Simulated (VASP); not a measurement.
# HfZr (an interface model) in VASP: further runs

The runs below take HfZr (an interface model) through single point, with PBEsol.

Everything below comes from runs of VASP 6.6.1. Logs are shortened: lines on timing, memory, paths and dates and some standing lists are left out, and cuts for length are marked.

**1. Starting point**

The cell holds a interface, 8 atoms: a = 3.160 Å, b = 3.160 Å, c = 20.297 Å, α = 90.00°, β = 90.00°, γ = 120.00°.

**2. Single point, PBEsol**

Contents of INCAR:

```
SYSTEM = HfZr
  PREC = Accurate
  ENCUT = 520
  EDIFF = 1E-6
  ISMEAR = 0
  SIGMA = 0.1
  LREAL = .FALSE.
  LASPH = .TRUE.
  NELM = 100
  ALGO = Fast
  ISIF = 2
  LWAVE = .FALSE.
  LCHARG = .FALSE.
  GGA = PS
  NBANDS = 54
```

Contents of KPOINTS:

```
regular mesh
0
G
  12 12 2
  0 0 0
```

Contents of POSCAR:

```
HfZr
1.0
    3.1602689362      0.0000000000      0.0000000000
   -1.5801344681      2.7368731815      0.0000000000
    0.0000000000      0.0000000000     20.2974818906
Hf Zr
4 4
Direct
    0.6666666667      0.3333333333      0.0245714889
    0.3333333333      0.6666666667      0.1473260753
    0.6666666667      0.3333333333      0.2710474503
    0.3333333333      0.6666666667      0.3938020367
    0.6666666667      0.3333333333      0.5189095025
    0.3333333333      0.6666666667      0.6460445019
    0.6666666667      0.3333333333      0.7723290237
    0.3333333333      0.6666666667      0.8994640231
```

Potentials or basis: VASP PAW PBE potentials, release 64 (Hf_pv, Zr_sv).

On the command line:

```bash
> cat potpaw_PBE.64/Hf_pv/POTCAR potpaw_PBE.64/Zr_sv/POTCAR > POTCAR
> mpirun -np 1 vasp_std > vasp.out
```

OUTCAR:

```text
SYSTEM = HfZr
   PREC = Accurate
   ENCUT = 520
   EDIFF = 1E-6
   ISMEAR = 0
   LREAL = .FALSE.
   LASPH = .TRUE.
   NELM = 100
   ISIF = 2
   GGA = PS

 ion  position               nearest neighbor table
   1  0.667  0.333  0.025-   2 3.09   2 3.09   2 3.09   8 3.13   8 3.13   8 3.13
   2  0.333  0.667  0.147-   1 3.09   1 3.09   1 3.09   3 3.10   3 3.10   3 3.10
   3  0.667  0.333  0.271-   4 3.09   4 3.09   4 3.09   2 3.10   2 3.10   2 3.10
   4  0.333  0.667  0.394-   3 3.09   3 3.09   3 3.09   5 3.13   5 3.13   5 3.13
   5  0.667  0.333  0.519-   4 3.13   4 3.13   4 3.13   6 3.16   6 3.16   6 3.16
   6  0.333  0.667  0.646-   7 3.15   7 3.15   7 3.15   5 3.16   5 3.16   5 3.16
   7  0.667  0.333  0.772-   6 3.15   6 3.15   6 3.15   8 3.16   8 3.16   8 3.16
   8  0.333  0.667  0.899-   1 3.13   1 3.13   1 3.13   7 3.16   7 3.16   7 3.16

  LATTYP: Found a hexagonal cell.
 ALAT       =     3.1602689362
 C/A-ratio  =     6.4227071494

  Lattice vectors:

 A1 = (   3.1602689362,   0.0000000000,   0.0000000000)
 A2 = (  -1.5801344681,   2.7368731815,   0.0000000000)
 A3 = (   0.0000000000,   0.0000000000,  20.2974818906)

Analysis of symmetry for initial positions (statically):
=====================================================================
 Subroutine PRICEL returns:
 Original cell was already a primitive cell.

 Routine SETGRP: Setting up the symmetry group for a
 hexagonal supercell.

 Subroutine GETGRP returns: Found 12 space group operations
 (whereof  6 operations were pure point group operations)
 out of a pool of 24 trial point group operations.

The static configuration has the point symmetry C_3v.
 The point group associated with its full space group is D_3d.

Analysis of symmetry for dynamics (positions and initial velocities):
=====================================================================
 Subroutine PRICEL returns:
 Original cell was already a primitive cell.

 Routine SETGRP: Setting up the symmetry group for a
 hexagonal supercell.

 Subroutine GETGRP returns: Found 12 space group operations
 (whereof  6 operations were pure point group operations)
 out of a pool of 24 trial point group operations.

The dynamic configuration has the point symmetry C_3v.
 The point group associated with its full space group is D_3d.

 Subroutine INISYM returns: Found 12 space group operations
 (whereof  6 operations are pure point group operations),
 and found     1 'primitive' translations

----------------------------------------------------------------------------------------

                                     Primitive cell

  volume of cell :     175.5581

  direct lattice vectors                    reciprocal lattice vectors
     3.160268936  0.000000000  0.000000000     0.316428766  0.182690233  0.000000000
    -1.580134468  2.736873182  0.000000000     0.000000000  0.365380467  0.000000000
     0.000000000  0.000000000 20.297481891     0.000000000  0.000000000  0.049267195

  length of vectors
     3.160268936  3.160268936 20.297481891     0.365380467  0.365380467  0.049267195

  position of ions in fractional coordinates (direct lattice)
     0.666666667  0.333333333  0.024571489
     0.333333333  0.666666667  0.147326075
     0.666666667  0.333333333  0.271047450
     0.333333333  0.666666667  0.393802037
     0.666666667  0.333333333  0.518909503
     0.333333333  0.666666667  0.646044502
     0.666666667  0.333333333  0.772329024
     0.333333333  0.666666667  0.899464023

  ion indices of the primitive-cell ions
   primitive index   ion index
                 1           1
                 2           2
                 3           3
                 4           4
                 5           5
                 6           6
                 7           7
                 8           8

----------------------------------------------------------------------------------------

 KPOINTS: regular mesh

Automatic generation of k-mesh.
 Grid dimensions read from file:
 generate k-points for:   12   12    2

 Generating k-lattice:

  Cartesian coordinates                     Fractional coordinates (reciprocal lattice)
     0.026369064  0.015224186  0.000000000     0.083333333  0.000000000  0.000000000
     0.000000000  0.030448372  0.000000000     0.000000000  0.083333333  0.000000000
     0.000000000  0.000000000  0.024633598     0.000000000  0.000000000  0.500000000

  Length of vectors
     0.030448372  0.030448372  0.024633598

  Shift w.r.t. Gamma in fractional coordinates (k-lattice)
     0.000000000  0.000000000  0.000000000

 Subroutine IBZKPT returns following result:
 ===========================================

 Found     38 irreducible k-points:

 Following reciprocal coordinates:
            Coordinates               Weight
  0.000000  0.000000  0.000000      1.000000
  0.083333  0.000000  0.000000      6.000000
  0.166667 -0.000000  0.000000      6.000000
  0.250000 -0.000000  0.000000      6.000000
  0.333333  0.000000  0.000000      6.000000
  0.416667 -0.000000  0.000000      6.000000
[... 16 lines left out ...]
  0.250000 -0.000000  0.500000      6.000000
  0.333333  0.000000  0.500000      6.000000
 [... further k-points ...]
   k-points           NKPTS =     38   k-points in BZ     NKDIM =     38   number of bands    NBANDS=     54
   number of dos      NEDOS =    301   number of ions     NIONS =      8
   total plane-waves  NPLWV =  92160
   dimension x,y,z NGX =    24 NGY =   24 NGZ =  160
   dimension x,y,z NGXF=    48 NGYF=   48 NGZF=  320
   ions per type =               4   4
   NGX,Y,Z   is equivalent  to a cutoff of  12.63, 12.63, 13.10 a.u.
   NGXF,Y,Z  is equivalent  to a cutoff of  25.25, 25.25, 26.21 a.u.
 SYSTEM =  HfZr
   PREC   = accura    normal or accurate (medium, high low for compatibility)
   ISTART =      0    job   : 0-new  1-cont  2-samecut
   ICHARG =      2    charge: 1-file 2-atom 10-const
   ISPIN  =      1    spin polarized calculation?
   LNONCOLLINEAR =      F non collinear calculations
   LSORBIT =      F    spin-orbit coupling
   LASPH  =      T    aspherical Exc in radial PAW
   ENCUT  =  520.0 eV  38.22 Ry    6.18 a.u.   5.88  5.88 37.74*2*pi/ulx,y,z
   NELM   =    100;   NELMIN=  2; NELMDL= -5     # of ELM steps
   EDIFF  = 0.1E-05   stopping-criterion for ELM
   LREAL  =      F    real-space projection
   EDIFFG = 0.1E-04   stopping-criterion for IOM
   NSW    =      0    number of steps for IOM
   IBRION =     -1    ionic relax: 0-MD 1-quasi-New 2-CG
   NFREE  =      0    steps in history (QN), initial steepest desc. (CG)
   ISIF   =      2    stress and relaxation
   ISYM   =      2    0-nonsym 1-usesym 2-fastsym
   POTIM  = 0.5000    time-step for ionic-motion
   TEBEG  =    0.0;   TEEND  =   0.0 temperature during run
   PSTRESS=    0.0 pullay stress
   NELECT =      88.0000    total number of electrons
   NUPDOWN=      -1.0000    fix difference up-down
   EMIN   =  10.00;   EMAX   =-10.00  energy-range for DOS
   EFERMI =   0.00;   METHOD = LEGACY
   ISMEAR =     0;   SIGMA  =   0.10  broadening in eV -4-tet -1-fermi 0-gaus
   EFERMI_NEDOS =   21; number of points for ismear=-14 and -15
   IALGO  =     68    algorithm
   IMIX   =      4    mixing-type and parameters
     AMIX     =   0.40;   BMIX     =  1.00
     AMIX_MAG =   1.60;   BMIX_MAG =  1.00
  volume/ion in A,a.u.               =      21.94       148.09
  Fermi-wavevector in a.u.,A,eV,Ry     =   1.300455  2.457504 23.009955  1.691184
  Thomas-Fermi vector in A             =   2.431653
   LORBIT       =      0    0 simple, 1 ext, 2 COOP (PROOUT), +10 PAW based schemes
   GGA     = PS    functional components
   LHFCALC =     F    Hartree Fock is set to
   AEXX    =    0.0000 exact exchange contribution
   IVDW    =     0    specifies the selected vdW correction
   LEPSILON=     F    determine dielectric tensor
   LRPA    =     F    only Hartree local field effects (RPA)
 non-spin polarized calculation
 RMM-DIIS sequential band-by-band and
 Gauss-broadening in eV      SIGMA  =   0.10
  energy-cutoff  :      520.00
  volume of cell :      175.56
 maximum number of plane-waves:      4756
 NGX is ok and might be reduce to    24
   NGX = 11   NGY = 11   NGZ = 75

 number of electron      87.9999998 magnetization

 Free energy of the ion-electron system (eV)
  ---------------------------------------------------
  ext. energy  EPLUGINS =         0.00000000
  ---------------------------------------------------
  free energy    TOTEN  =       -78.35565602 eV

  energy without entropy =      -78.32198818  energy(sigma->0) =      -78.33882210

 E-fermi :   7.2168     XC(G=0): -11.4771

 val. band max:        7.2071400457   @ k =   0.0000   0.0000   0.0000
 cond. band min:       7.2271466327   @ k =   0.1667  -0.0000   0.0000
 fundamental gap:      0.0200065870
 Fermi energy:         7.2168043086

 k-point     1 :       0.0000    0.0000    0.0000
  band No.  band energies     occupation
      1     -41.4131      2.00000
      2     -41.3586      2.00000
      3     -41.3054      2.00000
      4     -41.2707      2.00000
      5     -23.7137      2.00000
      6     -23.4977      2.00000
[... 46 lines left out ...]
     53       8.3083      0.00000
     54       8.6156      0.00000

 k-point     2 :       0.0833    0.0000    0.0000
  band No.  band energies     occupation
      1     -41.4036      2.00000
      2     -41.3504      2.00000
      3     -41.2987      2.00000
      4     -41.2654      2.00000
      5     -23.6973      2.00000
      6     -23.4917      2.00000
[... 46 lines left out ...]
     53       8.5053      0.00000
     54       8.5706      0.00000

 k-point     3 :       0.1667   -0.0000    0.0000
  band No.  band energies     occupation
      1     -41.3772      2.00000
      2     -41.3279      2.00000
      3     -41.2804      2.00000
      4     -41.2510      2.00000
      5     -23.6517      2.00000
      6     -23.4806      2.00000
[... 46 lines left out ...]
     53       8.6661      0.00000
     54       8.9835      0.00000
[... 1084 lines left out ...]
 k-point    23 :       0.2500   -0.0000    0.5000
  band No.  band energies     occupation
      1     -41.3399      2.00000
      2     -41.2966      2.00000
      3     -41.2556      2.00000
      4     -41.2323      2.00000
      5     -23.5915      2.00000
      6     -23.4894      2.00000
[... 46 lines left out ...]
     53       8.6295      0.00000
     54       8.7505      0.00000

 k-point    24 :       0.3333    0.0000    0.5000
  band No.  band energies     occupation
      1     -41.3002      2.00000
      2     -41.2646      2.00000
      3     -41.2314      2.00000
      4     -41.2155      2.00000
      5     -23.5711      2.00000
      6     -23.5482      2.00000
[... 46 lines left out ...]
     53       8.4555      0.00000
     54       8.4923      0.00000

 [... further k-points ...]
[... 5 lines left out ...]
  --------------------------------------------------------------------------------------
  -------------------------------------------------------------------------------------
  Total        0.5499645      0.5499645     -0.2219726     -0.0000000      0.0000000      0.0000000
  in kB        5.0190832      5.0190832     -2.0257655     -0.0000000      0.0000000      0.0000000
  external PRESSURE =       2.6708003 kB  Pullay stress =       0.0000000 kB

 VOLUME and BASIS-vectors are now :
 -----------------------------------------------------------------------------
  energy-cutoff  :      520.00
  volume of cell :      175.56
      direct lattice vectors                 reciprocal lattice vectors
     3.160268936  0.000000000  0.000000000     0.316428766  0.182690233  0.000000000
    -1.580134468  2.736873182  0.000000000     0.000000000  0.365380467  0.000000000
     0.000000000  0.000000000 20.297481891     0.000000000  0.000000000  0.049267195

 POSITION                                       TOTAL-FORCE (eV/Angst)
 -----------------------------------------------------------------------------------
      1.58013      0.91229      0.49874        -0.000000     -0.000000      0.012521
     -0.00000      1.82458      2.99035        -0.000000     -0.000000     -0.005291
      1.58013      0.91229      5.50158        -0.000000      0.000000      0.005291
     -0.00000      1.82458      7.99319        -0.000000      0.000000     -0.012521
      1.58013      0.91229     10.53256         0.000000     -0.000000     -0.017613
     -0.00000      1.82458     13.11308         0.000000      0.000000      0.001168
      1.58013      0.91229     15.67633        -0.000000      0.000000     -0.001168
     -0.00000      1.82458     18.25685        -0.000000      0.000000      0.017613
 -----------------------------------------------------------------------------------
    total drift:                                0.000000     -0.000000      0.000008

  FREE ENERGIE OF THE ION-ELECTRON SYSTEM (eV)
  ---------------------------------------------------
  free  energy   TOTEN  =       -78.3556560187 eV

  energy  without entropy=      -78.3219881761  energy(sigma->0) =      -78.33882210
```

It took 7.6 min on 1 thread of Intel Xeon 6975P-C (Granite Rapids), shared host; peak memory 0.47 GiB.

What came out:

* Free energy: -78.3557 eV
* Pressure: 0.3 GPa
* Largest force: 0.018 eV/Å
* Band gap on the k mesh: none (metal or under the smearing width)

Forces in eV/Å, atoms in the order of the input:
```
Hf   0.000  0.000  0.013
Hf   0.000  0.000 -0.005
Hf   0.000  0.000  0.005
Hf   0.000  0.000 -0.013
Zr   0.000  0.000 -0.018
Zr   0.000  0.000  0.001
Zr   0.000  0.000 -0.001
Zr   0.000  0.000  0.018
```

Caveat: the PAW data sets were made with another functional, which shifts forces and pressure a little. Spin-orbit coupling is left out, which matters for the levels of Hf.

**3. Single point, PBEsol**

INCAR is that of step 2.

KPOINTS is that of step 2.

Contents of POSCAR:

```
HfZr
1.0
    3.1602689362      0.0000000000      0.0000000000
   -1.5801344681      2.7368731815      0.0000000000
    0.0000000000      0.0000000000     20.3032367146
Hf Zr
4 4
Direct
    0.6666666667      0.3333333333      0.0246266153
    0.3333333333      0.6666666667      0.1476667136
    0.6666666667      0.3333333333      0.2707068120
    0.3333333333      0.6666666667      0.3937469103
    0.6666666667      0.3333333333      0.5187469103
    0.3333333333      0.6666666667      0.6457068120
    0.6666666667      0.3333333333      0.7726667136
    0.3333333333      0.6666666667      0.8996266153
```

Potentials or basis: VASP PAW PBE potentials, release 64 (Hf_pv, Zr_sv).

On the command line:

```bash
> cat potpaw_PBE.64/Hf_pv/POTCAR potpaw_PBE.64/Zr_sv/POTCAR > POTCAR
> mpirun -np 1 vasp_std > vasp.out
```

It took 8 min on 1 thread of Intel Xeon 6975P-C (Granite Rapids), shared host; peak memory 0.47 GiB.

The run converged. Its results:

* Free energy: -78.3551 eV
* Pressure: 0.2 GPa
* Largest force: 0.049 eV/Å
* Band gap on the k mesh: none (metal or under the smearing width)

Forces in eV/Å, atoms in the order of the input:
```
Hf   0.000  0.000  0.023
Hf   0.000  0.000 -0.049
Hf   0.000  0.000  0.049
Hf   0.000  0.000 -0.023
Zr   0.000  0.000 -0.020
Zr   0.000  0.000  0.041
Zr   0.000  0.000 -0.041
Zr   0.000  0.000  0.020
```

Stress tensor (GPa, compression positive):
```
 0.48  0.00  0.00
 0.00  0.48  0.00
 0.00  0.00 -0.26
```

Levels at points of the mesh, in eV from the Fermi level:
| k point | band 41 | band 42 | band 43 | band 44 | band 45 | band 46 | band 47 | band 48 |
| --- | --- | --- | --- | --- | --- | --- | --- | --- |
| (0.00, 0.00, 0.00) | 0.59 | 0.76 | 0.80 | 0.80 | 0.80 | 0.80 | 0.92 | 0.93 |
| (0.50, 0.00, 0.00) | -1.26 | -1.13 | -1.12 | -0.36 | 0.70 | 0.80 | 1.17 | 1.17 |
| (0.00, 0.00, 0.50) | 0.65 | 0.78 | 0.78 | 0.80 | 0.80 | 0.84 | 0.89 | 0.92 |
| (0.50, 0.00, 0.50) | -1.00 | -1.00 | -0.94 | -0.60 | 0.79 | 0.87 | 1.07 | 1.13 |

Caveat: the PAW data sets were made with another functional, which shifts forces and pressure a little.
